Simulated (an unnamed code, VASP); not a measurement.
**ZrB2 in two plane-wave programs**

Aim: how closely do two programs agree when they are given the same cell, functional and k mesh?

Program: the unnamed code. Level of theory: plane waves, with VASP 6.6.1 beside it; single point at PBE. Results are calculated unless marked as measured.

**1. Starting point**

Symmetry: P6/mmm, No. 191, hexagonal system. The conventional cell has a = 3.175 Å, b = 3.175 Å, c = 3.538 Å, α = 90.00°, β = 90.00°, γ = 120.00°. Nearest to Zr lie 12 B at 2.55 Å. Nearest to B lie 3 B at 1.83 Å and 6 Zr at 2.55 Å. Farther neighbours are not listed.

**2. VASP: single point, PBE**

A single point gives forces, pressure and levels at one fixed geometry, so differences don't come from the geometry; what else differs is listed under the comparison.

Lines of VASP's logs that name or quote its potential files are left out.

The input, INCAR:

```
SYSTEM = ZrB2
PREC = Normal
ENCUT = 320
EDIFF = 1E-05
NELM = 120
ISMEAR = 1
SIGMA = 0.2
LREAL = Auto
ALGO = Fast
GGA = PE
NBANDS = 136
LASPH = .TRUE.
LORBIT = 11
LWAVE = .FALSE.
LCHARG = .FALSE.
KPAR = 4
```

The input, POSCAR:

```
ZrB2
1.0
   -4.7621036149      2.7494018040      3.5383602778
    4.7621036149     -2.7494018040      3.5383602778
    4.7621036151      8.2482054120    -10.6150808334
Zr B
12 24
Direct
    0.0000000000      0.0000000000      0.0000000000
    0.5000000000      0.5000000000      0.0000000000
    0.5000000000      0.0000000000      0.1666666667
    0.0000000000      0.5000000000      0.1666666667
    0.0000000000      0.0000000000      0.3333333333
    0.5000000000      0.5000000000      0.3333333333
    0.5000000000      0.0000000000      0.5000000000
    0.0000000000      0.5000000000      0.5000000000
    0.0000000000      0.0000000000      0.6666666667
    0.5000000000      0.5000000000      0.6666666667
    0.5000000000      0.0000000000      0.8333333333
    0.0000000000      0.5000000000      0.8333333333
    0.4166666667      0.5833333334      0.1666666667
    0.9166666667      0.0833333334      0.1666666667
    0.9166666667      0.5833333334      0.3333333333
    0.4166666666      0.0833333333      0.3333333333
    0.4166666667      0.5833333334      0.5000000000
    0.9166666667      0.0833333334      0.5000000000
    0.9166666667      0.5833333334      0.6666666667
    0.4166666667      0.0833333334      0.6666666667
    0.4166666667      0.5833333334      0.8333333333
    0.9166666666      0.0833333334      0.8333333333
    0.9166666666      0.5833333334      0.0000000000
    0.4166666666      0.0833333334      0.0000000000
    0.5833333333      0.4166666666      0.1666666667
    0.0833333334      0.9166666667      0.1666666667
    0.0833333334      0.4166666666      0.3333333333
    0.5833333334      0.9166666666      0.3333333333
    0.5833333334      0.4166666667      0.5000000000
    0.0833333334      0.9166666666      0.5000000000
    0.0833333334      0.4166666667      0.6666666667
    0.5833333334      0.9166666667      0.6666666667
    0.5833333333      0.4166666666      0.8333333333
    0.0833333334      0.9166666667      0.8333333333
    0.0833333334      0.4166666666      0.0000000000
    0.5833333333      0.9166666666      0.0000000000
```

The input, KPOINTS:

```
Automatic mesh
0
Gamma
5 5 5
0 0 0
```

Potentials, in the order of the species: Zr_sv and B (PBE family, release 64).

On the command line:

```bash
> mpirun -np 4 vasp_std
```

Numbers of over 12 decimals in the logs are rounded to 6 here.

Output:

```text
[banner, memory and clock lines left out]
running    4 mpi-ranks, on    1 nodes
[...]
LDA part: xc-table for (Slater+PW92), standard interpolation
 POSCAR, INCAR and KPOINTS ok, starting setup
[...]
entering main loop
       N       E                     dE             d eps       ncg     rms          rms(c)
DAV:   1     0.134466139460E+04    0.13447E+04   -0.83798E+04  7344   0.110E+03
DAV:   2    -0.193593143858E+03   -0.15383E+04   -0.14849E+04  8592   0.356E+02
DAV:   3    -0.321650061029E+03   -0.12806E+03   -0.12686E+03 10904   0.840E+01
DAV:   4    -0.331219002336E+03   -0.95689E+01   -0.95542E+01 10896   0.194E+01
[...]
RMM:  15    -0.299628999476E+03    0.23085E-02   -0.16313E-02 11124   0.312E-01    0.787E-02
RMM:  16    -0.299629468469E+03   -0.46899E-03   -0.56130E-03 12035   0.144E-01    0.495E-02
RMM:  17    -0.299629616168E+03   -0.14770E-03   -0.20608E-03 12172   0.665E-02    0.298E-02
WARNING in EDDRMM: call to ZHEGV failed, returncode =   6  3    115
RMM:  18    -0.299629706391E+03   -0.90222E-04   -0.10872E-03 11454   0.429E-02    0.194E-02
RMM:  19    -0.299629764362E+03   -0.57972E-04   -0.68370E-04  9853   0.290E-02    0.818E-03
RMM:  20    -0.299629804719E+03   -0.40357E-04   -0.45586E-04  8302   0.209E-02    0.405E-03
RMM:  21    -0.299629833875E+03   -0.29156E-04   -0.33597E-04  7764   0.172E-02    0.282E-03
RMM:  22    -0.299629855596E+03   -0.21720E-04   -0.25763E-04  7506   0.151E-02    0.187E-03
RMM:  23    -0.299629872227E+03   -0.16631E-04   -0.19730E-04  6682   0.129E-02    0.304E-03
RMM:  24    -0.299629885010E+03   -0.12783E-04   -0.15833E-04  6463   0.119E-02    0.139E-03
WARNING in EDDRMM: call to ZHEGV failed, returncode =   6  3     71
WARNING in EDDRMM: call to ZHEGV failed, returncode =   6  3     95
RMM:  25    -0.299629895360E+03   -0.10349E-04   -0.12464E-04  5778   0.107E-02    0.115E-03
RMM:  26    -0.299629902955E+03   -0.75953E-05   -0.96805E-05  5345   0.998E-03
   1 F= -.29962990E+03 E0= -.29963248E+03  d E =0.773241E-02
```

OUTCAR, selected parts (step 2):

```text
  Total       -3.6720103     -3.5662540     -2.3119841      0.0915876      0.0000000     -0.0000000
  in kB      -15.8739635    -15.4167833     -9.9946209      0.3959297      0.0000000     -0.0000000
  external PRESSURE =     -13.7617892 kB  Pullay stress =       0.0000000 kB

 POSITION                                       TOTAL-FORCE (eV/Angst)
 -----------------------------------------------------------------------------------
      0.00000      0.00000      0.00000        -0.000000      0.000000     -0.000000
      0.00000      0.00000      3.53836        -0.000000      0.000000     -0.000000
     -1.58737      2.74940     -0.00000        -0.000000      0.000000     -0.000000
      3.17474      0.00000     -0.00000        -0.000000      0.000000     -0.000000
      1.58737      2.74940     -3.53836        -0.000000      0.000000     -0.000000
      1.58737      2.74940      0.00000        -0.000000      0.000000     -0.000000
      0.00000      5.49880     -3.53836        -0.000000      0.000000     -0.000000
      4.76210      2.74940     -3.53836        -0.000000      0.000000     -0.000000
      3.17474      5.49880     -7.07672        -0.000000      0.000000     -0.000000
      3.17474      5.49880     -3.53836        -0.000000      0.000000     -0.000000
      1.58737      8.24821     -7.07672        -0.000000      0.000000     -0.000000
      6.34947      5.49880     -7.07672        -0.000000      0.000000     -0.000000
      1.58737      0.91647      1.76918        -0.012264      0.007081      0.000000
     -3.17474      3.66587      1.76918        -0.012264      0.007081      0.000000
[...]
-----------------------------------------------------------------------------------
    total drift:                                0.000000     -0.000000     -0.000000

  FREE ENERGIE OF THE ION-ELECTRON SYSTEM (eV)
  ---------------------------------------------------
  free  energy   TOTEN  =      -299.6299029551 eV

  energy  without entropy=     -299.6376353636  energy(sigma->0) =     -299.63248042

[... 2 further parts left out ...]
[key lines of the parts left out:]
E-fermi :  10.5183
```

The run ends at a pressure of -1.38 GPa, with forces up to 0.014 eV/Å.

**3. The unnamed code: single point, PBE**

The unnamed code runs on its default PAW (the set named soft_2) files.

The same cell, functional, mesh and smearing now go to the unnamed code, which takes its cutoff from its data sets.

The input, input.yaml:

```yaml
crystal:
  lattice:
    - [-4.7621036149, 2.749401804, 3.5383602778]
    - [4.7621036149, -2.749401804, 3.5383602778]
    - [4.7621036151, 8.248205412, -10.6150808334]
  atoms:
    - { symbol: Zr, position: [0.0, 0.0, 0.0] }
    - { symbol: Zr, position: [0.5, 0.5, 0.0] }
    - { symbol: Zr, position: [0.5, 0.0, 0.1666666667] }
    - { symbol: Zr, position: [0.0, 0.5, 0.1666666667] }
    - { symbol: Zr, position: [0.0, 0.0, 0.3333333333] }
    - { symbol: Zr, position: [0.5, 0.5, 0.3333333333] }
    - { symbol: Zr, position: [0.5, 0.0, 0.5] }
    - { symbol: Zr, position: [0.0, 0.5, 0.5] }
    - { symbol: Zr, position: [0.0, 0.0, 0.6666666667] }
    - { symbol: Zr, position: [0.5, 0.5, 0.6666666667] }
    - { symbol: Zr, position: [0.5, 0.0, 0.8333333333] }
    - { symbol: Zr, position: [0.0, 0.5, 0.8333333333] }
    - { symbol: B, position: [0.4166666667, 0.5833333334, 0.1666666667] }
    - { symbol: B, position: [0.9166666667, 0.0833333334, 0.1666666667] }
    - { symbol: B, position: [0.9166666667, 0.5833333334, 0.3333333333] }
    - { symbol: B, position: [0.4166666666, 0.0833333333, 0.3333333333] }
    - { symbol: B, position: [0.4166666667, 0.5833333334, 0.5] }
    - { symbol: B, position: [0.9166666667, 0.0833333334, 0.5] }
    - { symbol: B, position: [0.9166666667, 0.5833333334, 0.6666666667] }
    - { symbol: B, position: [0.4166666667, 0.0833333334, 0.6666666667] }
    - { symbol: B, position: [0.4166666667, 0.5833333334, 0.8333333333] }
    - { symbol: B, position: [0.9166666666, 0.0833333334, 0.8333333333] }
    - { symbol: B, position: [0.9166666666, 0.5833333334, 0.0] }
    - { symbol: B, position: [0.4166666666, 0.0833333334, 0.0] }
    - { symbol: B, position: [0.5833333333, 0.4166666666, 0.1666666667] }
    - { symbol: B, position: [0.0833333334, 0.9166666667, 0.1666666667] }
    - { symbol: B, position: [0.0833333334, 0.4166666666, 0.3333333333] }
    - { symbol: B, position: [0.5833333334, 0.9166666666, 0.3333333333] }
    - { symbol: B, position: [0.5833333334, 0.4166666667, 0.5] }
    - { symbol: B, position: [0.0833333334, 0.9166666666, 0.5] }
    - { symbol: B, position: [0.0833333334, 0.4166666667, 0.6666666667] }
    - { symbol: B, position: [0.5833333334, 0.9166666667, 0.6666666667] }
    - { symbol: B, position: [0.5833333333, 0.4166666666, 0.8333333333] }
    - { symbol: B, position: [0.0833333334, 0.9166666667, 0.8333333333] }
    - { symbol: B, position: [0.0833333334, 0.4166666666, 0.0] }
    - { symbol: B, position: [0.5833333333, 0.9166666666, 0.0] }
hamiltonian:
  xc: pbe
  pseudopotentials: { kind: paw }
kpoints:
  mp_grid: { grid: [5, 5, 5] }
scf:
  occupations: { method: methfessel_paxton, width: 0.2 }
  n_extra_bands: 13
output:
  forces: true
  stress: true
  eigenvalues: true
```

On the command line:

```bash
> dft run input.yaml --threads 8 --pin off --max-ram 18432MiB --backend cpu --events-out ev --progress --plain --runs-dir out
```

Output:

```text
scf.n_extra_bands = 13 over 108 filled bands (N_el = 216.0): the run solves 121 bands
Engine: dft, aarch64-unknown-linux-gnu
Pseudopotentials: kind: paw
Pseudopotential: Zr, paw, valence charge 12, recommended cutoff 420 eV (normal), Zr.paw
Pseudopotential: B, paw, valence charge 3, recommended cutoff 420 eV (normal), B.paw
Functional definition: PBE
  parameter kappa = 0.804
  parameter beta = 0.066725
  exchange = pbe_x(kappa = kappa, mu = beta*pi^2/3)
  correlation = pbe_c(beta = beta)
Crystal: 36 atoms, lattice volume = 370.620 Å³
Basis set: ecut = 420 eV, 7183 PW (Γ), exchange–correlation on 90×90×192 points (8 copies of the dense FFT grid, shifted against one another)
Bands: 121, of which v1, the nominal top of the filled ones, is band 108 counted from 1 (107 counted from 0)
Symmetry: 96 space group operations
Space group: P6/mmm (ITA 191), of the structure as read, at distance tolerance 7.2e-5 Å
k-points: 27 of 125
Non-local potential: Zr, projectors of the file, l = 0: 3, l = 1: 2, l = 2: 2, l = 3: 2
Non-local potential: B, projectors of the file, l = 0: 2, l = 1: 2, l = 2: 1
PAW form: soft (Blöchl's): semilocal exchange-correlation on the pseudo side does not see the compensation charge
PAW one-centre angular grid: Zr, 590 points (default); XC on 64 Gauss nodes
PAW one-centre angular grid: B, 110 points (default); XC on 64 Gauss nodes
Initial density: superposition of atomic densities (neutral atoms: chi_scale 0, normalization atom), corrected by the library's trained network
Initial wavefunctions: pseudopotential atomic-orbital guess
Functional: x = pbe(κ = 0.804, μ = 0.219515), c = pbe(β = 0.066725)
SCF iter   1: F=—  HF=-53984.678076 eV  |F-HF|=—  |Δ(HF+E_count)|=         —  Δρ=1.52e-3  dr2=8.37e-3  ethr=1.77e-3  ⟨swp⟩=4.5  Hψ=13198  notcnv=0
preconditioner: auto → Kerker (q_TF=auto, 2.494 Å⁻¹)  [metal: Δε(μ)=0.060 eV  Ē_g=6.723 eV  σ=0.200 eV  W_gap=0.25  n_scr=96 (ndim 8)  ℏωp=21.1 eV  f_vac=0.000  D(μ)=2.32/eV (n_scr^D=2)]
SCF iter   2: F=—  HF=-53984.671813 eV  |F-HF|=—  |Δ(HF+E_count)|=   6.26e-3  S|Δr|=    0.00e0  Δρ=8.10e-4  dr2=2.22e-3  ethr=3.87e-6  ⟨swp⟩=2.0  Hψ=6746  notcnv=0  defer=1
SCF iter   3: F=—  HF=-53984.672013 eV  |F-HF|=—  |Δ(HF+E_count)|=   1.99e-4  S|Δr|=    0.00e0  Δρ=1.37e-4  dr2=6.38e-5  ethr=1.03e-6  ⟨swp⟩=2.0  Hψ=4817  notcnv=0  defer=1
SCF iter   4: F=—  HF=-53984.671915 eV  |F-HF|=—  |Δ(HF+E_count)|=   9.78e-5  S|Δr|=    0.00e0  Δρ=3.35e-5  dr2=4.79e-6  ethr=2.95e-8  ⟨swp⟩=2.0  Hψ=5782  notcnv=0  defer=1
SCF iter   5: F=—  HF=-53984.671914 eV  |F-HF|=—  |Δ(HF+E_count)|=   1.17e-6  S|Δr|=    0.00e0  Δρ=1.35e-5  dr2=4.04e-7  ethr=2.22e-9  ⟨swp⟩=2.0  Hψ=4579  notcnv=0  defer=1
SCF iter   6: F=-53984.671914 eV  HF=-53984.671914 eV  |F-HF|=1.69e-9  |Δ(HF+E_count)|=   4.83e-8  S|Δr|=    0.00e0  Δρ=1.76e-6  dr2=7.79e-9  ethr=4.63e-11  ⟨swp⟩=8.6  Hψ=11623  notcnv=0
SCF 1 converged in 6 iterations: F = -53984.671914 eV  dr2 = 7.79e-9
  greatest PAW one-centre occupation: 0.996 electrons in one spin orbital (limit 2), on the Zr atom at site 11 (counted from 0), in its partial waves of l = 0
SCF converged after 6 iterations
Stability not checked: this state was not tested for a lower state beside it, because cold or Methfessel-Paxton smearing, or corrected tetrahedra, fill the levels in a way that the test cannot read (fill_not_monotonic; see scf.lower_state_search)
Free energy (F): -53984.671914 eV
Harris-Foulkes:  -53984.671914 eV  (|F-HF|=1.69e-9)
Internal energy: -53984.679685 eV  (E = F + TS)
E sigma→0 (E₀):  -53984.673857 eV
Entropy (-TS):   0.007771 eV (0.216 meV/atom)
Fermi energy:    15.759041 eV
--- Per-component energies (eV) ---
  E_band       = -319.027196
  E_kinetic    = 5217.207001
  E_local      = -6705.420996  (includes V_loc(G=0)·N_el)
  E_nonlocal   = 1206.451062
  E_hartree    = 2119.985074
  E_xc         = -2745.879151
  E_vxc        = -3254.114084  (∫ρ·V_xc dr)
  E_paw        = -37330.456513  (= ΣΔE_a)
  E_vpaw       = -1023.119976  (= ΣTr[D̂ρ^β])
  E_aug_tail   = 0.000194  (compensation charges beyond the density's cutoff)
  E_ewald      = -15746.566357
  E_smearing   = 0.007771  (= −TS)
  E_closure    = -0.000000  (closes the sum)
  Σ components = -53984.671914   (vs F -53984.671914, Δ=0.00e0)
--- Forces (eV/Å), atoms counted from 1 ---
  atom   1  Zr     0.00000000    -0.00000000    -0.00000000
  atom   2  Zr     0.00000000     0.00000000     0.00000000
  atom   3  Zr     0.00000000     0.00000000    -0.00000000
  atom   4  Zr     0.00000000    -0.00000000     0.00000000
  atom   5  Zr     0.00000000     0.00000000     0.00000000
  atom   6  Zr    -0.00000000     0.00000000     0.00000000
  atom   7  Zr     0.00000000     0.00000000     0.00000000
  atom   8  Zr     0.00000000     0.00000000     0.00000000
  atom   9  Zr    -0.00000000    -0.00000000    -0.00000000
  atom  10  Zr    -0.00000000    -0.00000000    -0.00000000
  atom  11  Zr     0.00000000    -0.00000000     0.00000000
  atom  12  Zr     0.00000000     0.00000000     0.00000000
  atom  13  B     -0.01257110     0.00725793    -0.00000000
  atom  14  B     -0.01257110     0.00725793    -0.00000000
  atom  15  B     -0.01257110     0.00725793    -0.00000000
  atom  16  B     -0.01257110     0.00725793     0.00000000
  atom  17  B     -0.01257110     0.00725793    -0.00000000
  atom  18  B     -0.01257110     0.00725793    -0.00000000
  atom  19  B     -0.01257110     0.00725793    -0.00000000
  atom  20  B     -0.01257110     0.00725793    -0.00000000
  atom  21  B     -0.01257110     0.00725793    -0.00000000
  atom  22  B     -0.01257110     0.00725793    -0.00000000
  atom  23  B     -0.01257110     0.00725793    -0.00000000
  atom  24  B     -0.01257110     0.00725793    -0.00000000
[...]
atom  29  B      0.01257110    -0.00725793     0.00000000
  atom  30  B      0.01257110    -0.00725793     0.00000000
  atom  31  B      0.01257110    -0.00725793    -0.00000000
  atom  32  B      0.01257110    -0.00725793     0.00000000
  atom  33  B      0.01257110    -0.00725793     0.00000000
  atom  34  B      0.01257110    -0.00725793    -0.00000000
  atom  35  B      0.01257110    -0.00725793     0.00000000
  atom  36  B      0.01257110    -0.00725793     0.00000000
  max |Σ_I F_I| component: 7.63e-17 eV/Å
--- Stress (GPa, compression-positive) ---
       -0.512807       0.043015       0.000000
        0.043015      -0.463137      -0.000000
        0.000000      -0.000000      -0.041660
  P = ⅓ Tr σ = -0.3392 GPa (-3.392 kbar)
--- Band table (eV; the first three rows and the last of 27) ---
  k-point 0: bands = [... 104 lower, 13.7733, 13.7733, 14.6143, 14.6143, 17.1024, 17.1024, 17.1556, 17.1556, ... 9 higher]
  k-point 1: bands = [... 104 lower, 13.9927, 13.9927, 14.1246, 15.1839, 16.2447, 16.4764, 16.7663, 16.8670, ... 9 higher]
  k-point 2: bands = [... 104 lower, 14.5685, 14.6060, 14.7266, 15.3977, 15.4922, 15.6780, 15.8219, 16.5014, ... 9 higher]
  k-point 26: bands = [... 104 lower, 14.3032, 14.6657, 15.1836, 16.2300, 16.2447, 16.5342, 16.5351, 16.5914, ... 9 higher]
```

The job ended after 18 s (8 threads of Arm Neoverse N1, shared host; peak memory 2.9 GiB).

Reading the cycles: dr2 is the Hartree energy of the density residual (eV), the measure of convergence; HF is the Harris–Foulkes estimate of the energy, which meets the free energy F at convergence.

The run ends at a pressure of -0.34 GPa, with forces up to 0.015 eV/Å.

**4. Side by side**

Known differences besides the PAW data sets themselves: the cutoff is 420 eV in the unnamed code and 320 eV in VASP (PREC = Normal, projectors in real space). Total energies have different zeros and are not compared.

The two programs side by side:

| quantity | unnamed code | VASP | difference |
| --- | --- | --- | --- |
| pressure (GPa) | -0.34 | -1.38 | +1.04 |

The unnamed code's pressure holds a Pulay correction of 0.19 GPa; VASP's holds none.

**5. Further runs**

The difference is large enough to ask for its cause, so further runs change the set-up of one program at a time, as the table lists.

| run | difference in pressure (GPa) |
| --- | --- |
| as above | 1.0 |
| unnamed code's larger PAW set (cutoff 760 eV) | 1.1 |

The further unnamed-code run took 57 s on 8 threads of Arm Neoverse N1, shared host.

**6. Results**

```
difference in pressure (single point, PBE) : 1.0 GPa
```

What this shows: The difference in pressure is 1.0 GPa (single point, PBE), at about the 1 GPa picked in this series as the mark of a large difference. For single point, PBE: no further run halves the difference in pressure; only the unnamed code's side was varied. 1 further run on this material is not shown. Differences of this kind measure data sets and numerical settings, not the functional's error against experiment.

[Lines on the potential files, build, host, timing and source positions are cut from VASP's logs without a mark.]

[Logs are printed without paths, hosts, clocks, repeated set-up lines and the standing remarks that a program may print on its own settings, such as how far it seeks lower states.]

[Hosts, paths, dates, database ids (printed as entryN), source tags and the programs' standing remarks are cut or masked in the printed files.]
